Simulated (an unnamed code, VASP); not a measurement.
# TiAl in two plane-wave programs

Wanted: the spread between two codes on one cell, functional and k mesh. The cell is taken from a series of runs on this material, whose earlier steps may have relaxed, scaled, displaced or heated it; both programs get it as it stands.

Method: plane waves, with VASP 6.6.1 beside it; PBEsol, in the unnamed code.

### 1. The structure

Symmetry: Pmma, No. 51, orthorhombic system. The conventional cell has a = 4.463 Å, b = 3.156 Å, c = 4.463 Å, α = 90.00°, β = 90.00°, γ = 90.00°. Nearest to Ti lie 8 Al at 2.73 to 2.74 Å and 2 Ti at 3.05 Å. Nearest to Al lie 8 Ti at 2.73 to 2.74 Å and 2 Al at 3.04 Å. Farther neighbours are not listed.

### 2. The unnamed code: single point, PBEsol, pair 1

The unnamed code runs on its PAW soft_1 files.

A single point takes one fixed geometry, so differences don't come from the geometry; what else differs is listed under the comparison.

input.yaml reads:

```yaml
crystal:
  lattice:
    - [-3.1556724881, 0.0, 0.0]
    - [0.0, -3.1556724881, -3.1556724881]
    - [0.0, -3.1556724881, 3.1556724881]
  atoms:
    - { symbol: Ti, position: [0.5, -0.0178616051, 0.5] }
    - { symbol: Ti, position: [0.5, 0.5178616051, 0.0] }
    - { symbol: Al, position: [0.0, 1.0179259865, 0.0] }
    - { symbol: Al, position: [0.0, 0.4820740135, 0.5] }
kpoints:
  mp_grid: { grid: [14, 10, 10] }
hamiltonian:
  xc: pbesol
  pseudopotentials: { kind: paw, paw: { folder: soft_1 }, xc_functional: pbe }
scf:
  occupations: { method: methfessel_paxton, width: 0.2 }
output:
  forces: true
  stress: true
  eigenvalues: true
```

Started as:

```bash
$ dft run input.yaml --threads 4 --pin off --max-ram 10240MiB --backend cpu --events-out ev --progress --plain --runs-dir out
```

Numbers of over 12 decimals in the logs are rounded to 6 here.

What it wrote:

```text
Engine: dft, aarch64-unknown-linux-gnu
Pseudopotentials: kind: paw
Pseudopotential: Ti, paw, valence charge 12, recommended cutoff 420 eV (normal), soft_1/Ti.paw
Pseudopotential: Al, paw, valence charge 3, recommended cutoff 420 eV (normal), soft_1/Al.paw
Functional definition: PBEsol
  exchange = pbesol_x
  correlation = pbesol_c
Crystal: 4 atoms, lattice volume = 62.850 Å³
Basis set: ecut = 420 eV, 1243 PW (Γ), exchange–correlation on 48×60×60 points (8 copies of the dense FFT grid, shifted against one another)
Bands: 19, of which v1, the nominal top of the filled ones, is band 15 counted from 1 (14 counted from 0)
Symmetry: 8 space group operations
Space group: Pmma (ITA 51), of the structure as read, at distance tolerance 4.0e-5 Å
k-points: 288 of 1400
Non-local potential: Ti, projectors of the file, l = 0: 3, l = 1: 2, l = 2: 3, l = 3: 1
Non-local potential: Al, projectors of the file, l = 0: 2, l = 1: 2, l = 2: 1
PAW form: soft (Blöchl's): semilocal exchange-correlation on the pseudo side does not see the compensation charge
PAW frozen core: Ti, regenerated for the run's functional, and the local potential with it (the file was generated under x = pbe(κ = 0.804, μ = 0.219515), c = pbe(β = 0.066725))
PAW frozen core: Al, regenerated for the run's functional, and the local potential with it (the file was generated under x = pbe(κ = 0.804, μ = 0.219515), c = pbe(β = 0.066725))
PAW one-centre angular grid: Ti, 590 points (default); XC on 64 Gauss nodes
PAW one-centre angular grid: Al, 110 points (default); XC on 64 Gauss nodes
Initial density: superposition of atomic densities (chi_scale 0.1, normalization cell, long waves kept (reshape's long-wave potential 0.00 eV rms))
Initial wavefunctions: pseudopotential atomic-orbital guess
Functional: x = pbesol(κ = 0.804, μ = 0.123457), c = pbesol(β = 0.046)
SCF iter   1: F=—  HF=-5998.456824 eV  |F-HF|=—  |Δ(HF+E_count)|=         —  Δρ=4.47e-2  dr2=1.18e0  ethr=3.10e-3  ⟨swp⟩=5.1  Hψ=22634  notcnv=0
preconditioner: auto → Kerker (q_TF=auto, 2.412 Å⁻¹)  [metal: Δε(μ)=0.002 eV  Ē_g=4.074 eV  σ=0.200 eV  W_gap=0.01  n_scr=10 (ndim 8)  ℏωp=17.5 eV  f_vac=0.000  D(μ)=4.71/eV (n_scr^D=46)]
SCF iter   2: F=—  HF=-5998.132545 eV  |F-HF|=—  |Δ(HF+E_count)|=   3.24e-1  S|Δr|=    0.00e0  Δρ=2.06e-2  dr2=2.62e-1  ethr=3.10e-3  ⟨swp⟩=2.4  Hψ=10478  notcnv=0
SCF iter   3: F=—  HF=-5998.023728 eV  |F-HF|=—  |Δ(HF+E_count)|=   1.09e-1  S|Δr|=    0.00e0  Δρ=7.77e-3  dr2=4.62e-2  ethr=8.73e-4  ⟨swp⟩=1.3  Hψ=5550  notcnv=0
SCF iter   4: F=—  HF=-5998.000884 eV  |F-HF|=—  |Δ(HF+E_count)|=   2.28e-2  S|Δr|=    0.00e0  Δρ=1.19e-3  dr2=1.03e-3  ethr=1.54e-4  ⟨swp⟩=2.2  Hψ=7268  notcnv=0
SCF iter   5: F=—  HF=-5998.000538 eV  |F-HF|=—  |Δ(HF+E_count)|=   3.46e-4  S|Δr|=    0.00e0  Δρ=3.04e-4  dr2=5.26e-5  ethr=3.44e-6  ⟨swp⟩=2.0  Hψ=7542  notcnv=0
SCF iter   6: F=—  HF=-5998.000525 eV  |F-HF|=—  |Δ(HF+E_count)|=   1.35e-5  S|Δr|=    0.00e0  Δρ=3.53e-5  dr2=5.68e-7  ethr=1.75e-7  ⟨swp⟩=2.5  Hψ=8966  notcnv=0
SCF iter   7: F=-5998.000525 eV  HF=-5998.000525 eV  |F-HF|=3.54e-8  |Δ(HF+E_count)|=   9.08e-8  S|Δr|=    0.00e0  Δρ=9.86e-6  dr2=4.66e-8  ethr=3.33e-10  ⟨swp⟩=5.4  Hψ=22401  notcnv=0
SCF 1 converged in 7 iterations: F = -5998.000525 eV  dr2 = 4.66e-8
  greatest PAW one-centre occupation: 0.998 electrons in one spin orbital (limit 2), on the Ti atom at site 1 (counted from 0), in its partial waves of l = 0
SCF converged after 7 iterations
Stability not checked: this state was not tested for a lower state beside it, because cold or Methfessel-Paxton smearing, or corrected tetrahedra, fill the levels in a way that the test cannot read (fill_not_monotonic; see scf.lower_state_search)
Free energy (F): -5998.000525 eV
Harris-Foulkes:  -5998.000525 eV  (|F-HF|=3.54e-8)
Internal energy: -5997.992539 eV  (E = F + TS)
E sigma→0 (E₀):  -5997.998529 eV
Entropy (-TS):   -0.007985 eV (-1.996 meV/atom)
Fermi energy:    11.557826 eV
--- Per-component energies (eV) ---
  E_band       = -317.889809
  E_kinetic    = 610.163861
  E_local      = -2143.891598  (includes V_loc(G=0)·N_el)
  E_nonlocal   = 146.322567
  E_hartree    = 887.300617
  E_xc         = -306.660476
  E_vxc        = -350.397186  (∫ρ·V_xc dr)
  E_paw        = -2948.907196  (= ΣΔE_a)
  E_vpaw       = -354.678314  (= ΣTr[D̂ρ^β])
  E_aug_tail   = -0.000159  (compensation charges beyond the density's cutoff)
  E_ewald      = -2242.637203
  E_core_change = 0.317047  (= ΣΔE_core)
  E_smearing   = -0.007985  (= −TS)
  E_closure    = 0.000000  (closes the sum)
  Σ components = -5998.000525   (vs F -5998.000525, Δ=0.00e0)
--- Forces (eV/Å), atoms counted from 1 ---
  atom   1  Ti     0.00000000     0.08696361     0.08696361
  atom   2  Ti     0.00000000    -0.08696361    -0.08696361
  atom   3  Al     0.00000000    -0.07720819    -0.07720819
  atom   4  Al     0.00000000     0.07720819     0.07720819
  max |Σ_I F_I| component: 1.39e-17 eV/Å
--- Stress (GPa, compression-positive) ---
       -0.862730       0.000000       0.000000
        0.000000       0.577761       0.687220
        0.000000       0.687220       0.577761
  P = ⅓ Tr σ = 0.0976 GPa (0.976 kbar)
--- Band table (eV; the first three rows and the last of 288) ---
  k-point 0: bands = [... 11 lower, 9.4836, 10.0933, 10.1182, 10.1641, 12.2917, 12.3059, 13.4238, 13.4567]
  k-point 1: bands = [... 11 lower, 9.4988, 10.1041, 10.1374, 10.5455, 12.2867, 12.3306, 13.3192, 13.3494]
  k-point 2: bands = [... 11 lower, 9.5420, 10.0616, 10.1777, 11.0490, 12.2788, 12.4015, 12.8786, 13.1081]
  k-point 287: bands = [... 11 lower, 9.4440, 9.4787, 9.4787, 10.1634, 10.1634, 12.3055, 12.3055, 12.3449]
```

It took 5 s on 4 threads of Arm Neoverse V1, shared host; peak memory 0.55 GiB.

The column dr2 measures how far the density is from self-consistency, as an energy; F and HF (Harris–Foulkes) agree once it is small.

The run ends at a pressure of 0.10 GPa, with forces up to 0.12 eV/Å.

### 3. VASP: single point, PBEsol, pair 1

The same cell, functional, mesh and smearing now go to VASP, with its own data sets.

Lines of VASP's logs that name or quote its potential files are left out.

INCAR reads:

```
SYSTEM = TiAl
PREC = Accurate
ENCUT = 500
EDIFF = 1E-06
NELM = 120
ISMEAR = 1
SIGMA = 0.2
LREAL = .FALSE.
ALGO = Normal
GGA = PS
NBANDS = 21
LASPH = .TRUE.
LORBIT = 11
LWAVE = .FALSE.
LCHARG = .FALSE.
ISIF = 2
GGA_COMPAT = .FALSE.
KPAR = 2
```

POSCAR reads:

```
TiAl
1.0
   -3.1556724881      0.0000000000      0.0000000000
    0.0000000000     -3.1556724881     -3.1556724881
    0.0000000000     -3.1556724881      3.1556724881
Ti Al
2 2
Direct
    0.5000000000      0.9821383949      0.5000000000
    0.5000000000      0.5178616051      0.0000000000
    0.0000000000      0.0179259865      0.0000000000
    0.0000000000      0.4820740135      0.5000000000
```

KPOINTS reads:

```
Automatic mesh
0
Gamma
14 10 10
0 0 0
```

Potentials, in the order of the species: Ti_sv and Al (PBE family, release 64).

Started as:

```bash
$ mpirun -np 2 vasp_std
```

What it wrote:

```text
[banner, memory and clock lines left out]
running    2 mpi-ranks, on    1 nodes
 distrk:  each k-point on    1 cores,    2 groups
 distr:  one band on    1 cores,    1 groups

 POSCAR found type information on POSCAR TiAl
 POSCAR found :  2 types and       4 ions
|                                                                             |
|               ----> ADVICE to this user running VASP <----                  |
|                                                                             |
|     You enforced a specific xc type in the INCAR file but a different       |
|     [... a line on the potential file left out ...]
|     I HOPE YOU KNOW WHAT YOU ARE DOING!                                     |
|                                                                             |

 LDA part: xc-table for (Slater+PW92), standard interpolation
 POSCAR, INCAR and KPOINTS ok, starting setup
 FFT: planning ... GRIDC
 FFT: planning ... GRID_SOFT
 FFT: planning ... GRID
 WAVECAR not read
 entering main loop
       N       E                     dE             d eps       ncg     rms          rms(c)
DAV:   1     0.295005801602E+03    0.29501E+03   -0.14352E+04 12128   0.150E+03
DAV:   2     0.452504545470E+01   -0.29048E+03   -0.28386E+03 12176   0.446E+02
DAV:   3    -0.269297677165E+02   -0.31455E+02   -0.30444E+02 22912   0.122E+02
DAV:   4    -0.292746345533E+02   -0.23449E+01   -0.23128E+01 15788   0.312E+01
DAV:   5    -0.294173816889E+02   -0.14275E+00   -0.14269E+00 19037   0.619E+00    0.147E+01
DAV:   6    -0.260415330457E+02    0.33758E+01   -0.25446E+01 15275   0.418E+01    0.355E+00
DAV:   7    -0.259730137271E+02    0.68519E-01   -0.16293E+00 15782   0.109E+01    0.250E+00
DAV:   8    -0.259562559199E+02    0.16758E-01   -0.10992E-01 15504   0.239E+00    0.354E-01
DAV:   9    -0.259574575643E+02   -0.12016E-02   -0.10350E-02 18286   0.634E-01    0.292E-01
DAV:  10    -0.259578656177E+02   -0.40805E-03   -0.88032E-04 15161   0.260E-01    0.126E-01
DAV:  11    -0.259579697764E+02   -0.10416E-03   -0.34960E-04 16598   0.153E-01    0.160E-02
DAV:  12    -0.259579725051E+02   -0.27287E-05   -0.13702E-05 15179   0.324E-02    0.739E-03
DAV:  13    -0.259579723852E+02    0.11988E-06   -0.10536E-06  9864   0.106E-02
   1 F= -.25957972E+02 E0= -.25955301E+02  d E =-.801304E-02
```

OUTCAR, selected parts (step 3):

```text
ion  position               nearest neighbor table
   1  0.500  0.982  0.500-   4 2.73   4 2.73   4 2.73   4 2.73   3 2.74   3 2.74   3 2.74   3 2.74

  LATTYP: Found a simple tetragonal cell.
 ALAT       =     4.4627948311
 C/A-ratio  =     0.7071067812

 Subroutine GETGRP returns: Found  8 space group operations
 (whereof  4 operations were pure point group operations)

The static configuration has the point symmetry C_2v.
 The point group associated with its full space group is D_2h.

 Found    288 irreducible k-points:

   k-points           NKPTS =    288   k-points in BZ     NKDIM =    288   number of bands    NBANDS=     21

   dimension x,y,z NGX =    24 NGY =   36 NGZ =   36
   dimension x,y,z NGXF=    48 NGYF=   72 NGZF=   72

   ENCUT  =  500.0 eV  36.75 Ry    6.06 a.u.   5.75  8.14  8.14*2*pi/ulx,y,z

   NELECT =      30.0000    total number of electrons

 k-points in reciprocal lattice and weights: Automatic mesh
   0.00000000  0.00000000  0.00000000       0.001
   0.07142857  0.00000000  0.00000000       0.001
   0.14285714  0.00000000  0.00000000       0.001
   0.21428571  0.00000000  0.00000000       0.001
   0.28571429  0.00000000  0.00000000       0.001
   0.35714286  0.00000000  0.00000000       0.001
   0.42857143  0.00000000  0.00000000       0.001
   0.50000000  0.00000000  0.00000000       0.001
   0.00000000  0.10000000  0.00000000       0.001
[...]
0.42857143  0.50000000  0.50000000       0.001
   0.50000000  0.50000000  0.50000000       0.001

 average (electrostatic) potential at core
       1 -71.6781       2 -71.6781       3 -70.8180       4 -70.8180

 E-fermi :   8.8735

 k-point     1 :       0.0000    0.0000    0.0000
  band No.  band energies     occupation
    ...
     11       6.7663      2.00000
     12       6.8017      2.00000
     13       7.4095      2.00000
     14       7.4367      2.00000
     15       7.4827      2.00000
     16       9.6054     -0.00000
     17       9.6198     -0.00000
     18      10.7338     -0.00000
     19      10.7664     -0.00000
     20      10.7982     -0.00000
    ...

 k-point     2 :       0.0714    0.0000    0.0000
  band No.  band energies     occupation
    ...
     11       6.7038      2.00000
     12       6.7342      2.00000
     13       7.3926      2.00000
     14       7.5074      2.00000
     15       7.5247      2.00000
     16       9.7128     -0.00000
     17       9.7174     -0.00000
     18      10.5829     -0.00000
     19      10.6138     -0.00000
     20      10.8157     -0.00000
    ...

 k-point     3 :       0.1429    0.0000    0.0000
  band No.  band energies     occupation
    ...
     11       6.5346      2.00000
     12       6.5585      2.00000
     13       7.2193      2.00000
     14       7.5949      2.00000
     15       7.8632      2.00000
     16       9.9736     -0.00000
     17      10.0008     -0.00000
     18      10.2408     -0.00000
     19      10.2743     -0.00000
     20      10.8713     -0.00000
    ...

  Total       -0.3160169      0.2491973      0.2491973      0.0000000      0.2698703      0.0000000
  in kB       -8.0559196      6.3525509      6.3525509      0.0000000      6.8795490      0.0000000
  external PRESSURE =       1.5497274 kB  Pullay stress =       0.0000000 kB

  energy-cutoff  :      500.00
  volume of cell :       62.85
      direct lattice vectors                 reciprocal lattice vectors
    -3.155672488  0.000000000  0.000000000    -0.316889666  0.000000000  0.000000000
     0.000000000 -3.155672488 -3.155672488     0.000000000 -0.158444833 -0.158444833
     0.000000000 -3.155672488  3.155672488     0.000000000 -0.158444833  0.158444833

 POSITION                                       TOTAL-FORCE (eV/Angst)
 -----------------------------------------------------------------------------------
     -1.57784     -4.67714     -1.52147         0.000000      0.088146      0.088146
     -1.57784     -1.63420     -1.63420         0.000000     -0.088146     -0.088146
      0.00000     -0.05657     -0.05657         0.000000     -0.076534     -0.076534
      0.00000     -3.09910      0.05657         0.000000      0.076534      0.076534
 -----------------------------------------------------------------------------------
    total drift:                               -0.000000      0.000000     -0.000000

  FREE ENERGIE OF THE ION-ELECTRON SYSTEM (eV)
  ---------------------------------------------------
  free  energy   TOTEN  =       -25.9579723852 eV

  energy  without entropy=      -25.9499593501  energy(sigma->0) =      -25.95530137

 total charge
# of ion       s       p       d       tot
------------------------------------------
    1        2.198   6.128   1.987  10.313
    2        2.198   6.128   1.987  10.313
    3        0.422   0.409   0.000   0.831
    4        0.422   0.409   0.000   0.831
--------------------------------------------------
tot          5.240  13.073   3.974  22.287

[... 3 further parts left out ...]
```

The run ends at a pressure of 0.15 GPa, with forces up to 0.12 eV/Å.

### 4. Comparison

Known differences besides the potentials themselves: the cutoff is 420 eV in the unnamed code and 500 eV in VASP; the unnamed code makes its cores anew for this functional, VASP keeps those of its PBE data sets. Total energies have different zeros and are not compared.

The two programs side by side:

```tsv
quantity	unnamed code	VASP	difference
pressure (GPa)	0.10	0.15	-0.06
```

Forces (eV/Å; atoms numbered as in POSCAR):

```tsv
atom	unnamed code x, y, z	VASP x, y, z
Ti1	0.000, 0.087, 0.087	0.000, 0.088, 0.088
Ti2	0.000, -0.087, -0.087	0.000, -0.088, -0.088
Al3	0.000, -0.077, -0.077	0.000, -0.077, -0.077
Al4	0.000, 0.077, 0.077	0.000, 0.077, 0.077
```

The forces differ by 0.8 meV/Å r.m.s., which is 1.2 % of the r.m.s. force of 0.067 eV/Å (both taken over all components).

### 5. VASP: single point, PBEsol, pair 2

With cell and atoms fixed, the geometry can't cause a difference; cores, projectors, grids and the points listed under the comparison can.

INCAR is that of step 3.

POSCAR reads:

```
TiAl
1.0
   -3.1556724881      0.0000000000      0.0000000000
    0.0000000000     -3.1556724881     -3.1556724881
    0.0000000000     -3.1556724881      3.1556724881
Ti Al
2 2
Direct
    0.5000000000      0.9687421911      0.5000000000
    0.5000000000      0.5312578089      0.0000000000
    0.0000000000      0.0313704764      0.0000000000
    0.0000000000      0.4686295236      0.5000000000
```

KPOINTS is that of step 3.

Started as:

```bash
$ mpirun -np 2 vasp_std
```

What it wrote:

```text
[banner, memory and clock lines left out]
running    2 mpi-ranks, on    1 nodes
[...]
[... a notice as in an earlier step ...]

 LDA part: xc-table for (Slater+PW92), standard interpolation
 POSCAR, INCAR and KPOINTS ok, starting setup
[...]
entering main loop
       N       E                     dE             d eps       ncg     rms          rms(c)
DAV:   1     0.295093666439E+03    0.29509E+03   -0.14337E+04 12128   0.150E+03
DAV:   2     0.445155077473E+01   -0.29064E+03   -0.28408E+03 12151   0.446E+02
DAV:   3    -0.269664592786E+02   -0.31418E+02   -0.30454E+02 22954   0.122E+02
DAV:   4    -0.293112806338E+02   -0.23448E+01   -0.23149E+01 15985   0.312E+01
[...]
DAV:  11    -0.259883944712E+02   -0.14968E-03   -0.48196E-04 18555   0.191E-01    0.164E-02
DAV:  12    -0.259883986048E+02   -0.41336E-05   -0.22404E-05 16596   0.399E-02    0.810E-03
DAV:  13    -0.259883984762E+02    0.12864E-06   -0.14194E-06 10855   0.144E-02
   1 F= -.25988398E+02 E0= -.25984215E+02  d E =-.125494E-01
```

From OUTCAR (step 5):

```text
  Total       -0.7735379      0.6199948      0.6199948      0.0000000      0.6506776      0.0000000
  in kB      -19.7190684     15.8049416     15.8049416      0.0000000     16.5871088      0.0000000
  external PRESSURE =       3.9636049 kB  Pullay stress =       0.0000000 kB

 POSITION                                       TOTAL-FORCE (eV/Angst)
 -----------------------------------------------------------------------------------
     -1.57784     -4.63487     -1.47920         0.000000      0.053426      0.053426
     -1.57784     -1.67648     -1.67648         0.000000     -0.053426     -0.053426
      0.00000     -0.09899     -0.09899         0.000000     -0.126525     -0.126525
      0.00000     -3.05668      0.09899         0.000000      0.126525      0.126525
 -----------------------------------------------------------------------------------
    total drift:                               -0.000000     -0.000000     -0.000000

  FREE ENERGIE OF THE ION-ELECTRON SYSTEM (eV)
  ---------------------------------------------------
  free  energy   TOTEN  =       -25.9883984762 eV

  energy  without entropy=      -25.9758491086  energy(sigma->0) =      -25.98421535

[... 2 parts as in an earlier step ...]

[... 1 further part left out ...]
[key lines of the parts left out:]
E-fermi :   8.8103
```

The run ends at a pressure of 0.40 GPa, with forces up to 0.18 eV/Å.

### 6. The unnamed code: single point, PBEsol, pair 2

The same cell, functional, mesh and smearing now go to the unnamed code, which takes its cutoff from its data sets.

The cell is taken from a series of runs on this material, whose earlier steps may have relaxed, scaled, displaced or heated it; both programs get it as it stands.

input.yaml, the sections that differ from step 2:

```yaml
crystal:
  lattice:
    - [-3.1556724881, 0.0, 0.0]
    - [0.0, -3.1556724881, -3.1556724881]
    - [0.0, -3.1556724881, 3.1556724881]
  atoms:
    - { symbol: Ti, position: [0.5, -0.0312578089, 0.5] }
    - { symbol: Ti, position: [0.5, 0.5312578089, 0.0] }
    - { symbol: Al, position: [0.0, 1.0313704764, 0.0] }
    - { symbol: Al, position: [0.0, 0.4686295236, 0.5] }
# kpoints, hamiltonian, scf, output: as in step 2
```

Started as:

```bash
$ dft run input.yaml --threads 4 --pin off --max-ram 10240MiB --backend cpu --events-out ev --progress --plain --runs-dir out
```

What it wrote:

```text
[...]
Crystal: 4 atoms, lattice volume = 62.850 Å³
Basis set: ecut = 420 eV, 1243 PW (Γ), exchange–correlation on 48×60×60 points (8 copies of the dense FFT grid, shifted against one another)
Bands: 19, of which v1, the nominal top of the filled ones, is band 15 counted from 1 (14 counted from 0)
Symmetry: 8 space group operations
[...]
k-points: 288 of 1400
[...]
--- Band table (eV; the first three rows and the last of 288) ---
  k-point 0: bands = [... 11 lower, 9.4523, 10.1035, 10.1456, 10.2575, 12.2782, 12.3154, 13.3879, 13.4969]
  k-point 1: bands = [... 11 lower, 9.4694, 10.1298, 10.1670, 10.5841, 12.2720, 12.3374, 13.3622, 13.3656]
  k-point 2: bands = [... 11 lower, 9.5174, 10.0989, 10.2153, 11.0648, 12.2610, 12.3982, 12.8738, 13.1504]
  k-point 287: bands = [... 11 lower, 9.3527, 9.4417, 9.4417, 10.2733, 10.2733, 12.3078, 12.3078, 12.4345]
[key lines of the parts left out:]
SCF converged after 7 iterations
Free energy (F): -5998.030907 eV
Fermi energy:    11.495283 eV
P = ⅓ Tr σ = 0.3430 GPa (3.430 kbar)
```

The job ended after 5.2 s (4 threads of Arm Neoverse V1, shared host; peak memory 0.55 GiB).

The run ends at a pressure of 0.34 GPa, with forces up to 0.18 eV/Å.

(Continued in part 2 of 2.)

[Lines on the potential files, build, host, timing and source positions are cut from VASP's logs without a mark.]

[Logs are printed without paths, hosts, clocks, repeated set-up lines and the standing remarks that a program may print on its own settings, such as how far it seeks lower states.]

[Hosts, paths, dates, database ids (printed as entryN), source tags and the programs' standing remarks are cut or masked in the printed files.]

[VASP runs that did not converge can be left out without a line of their own.]
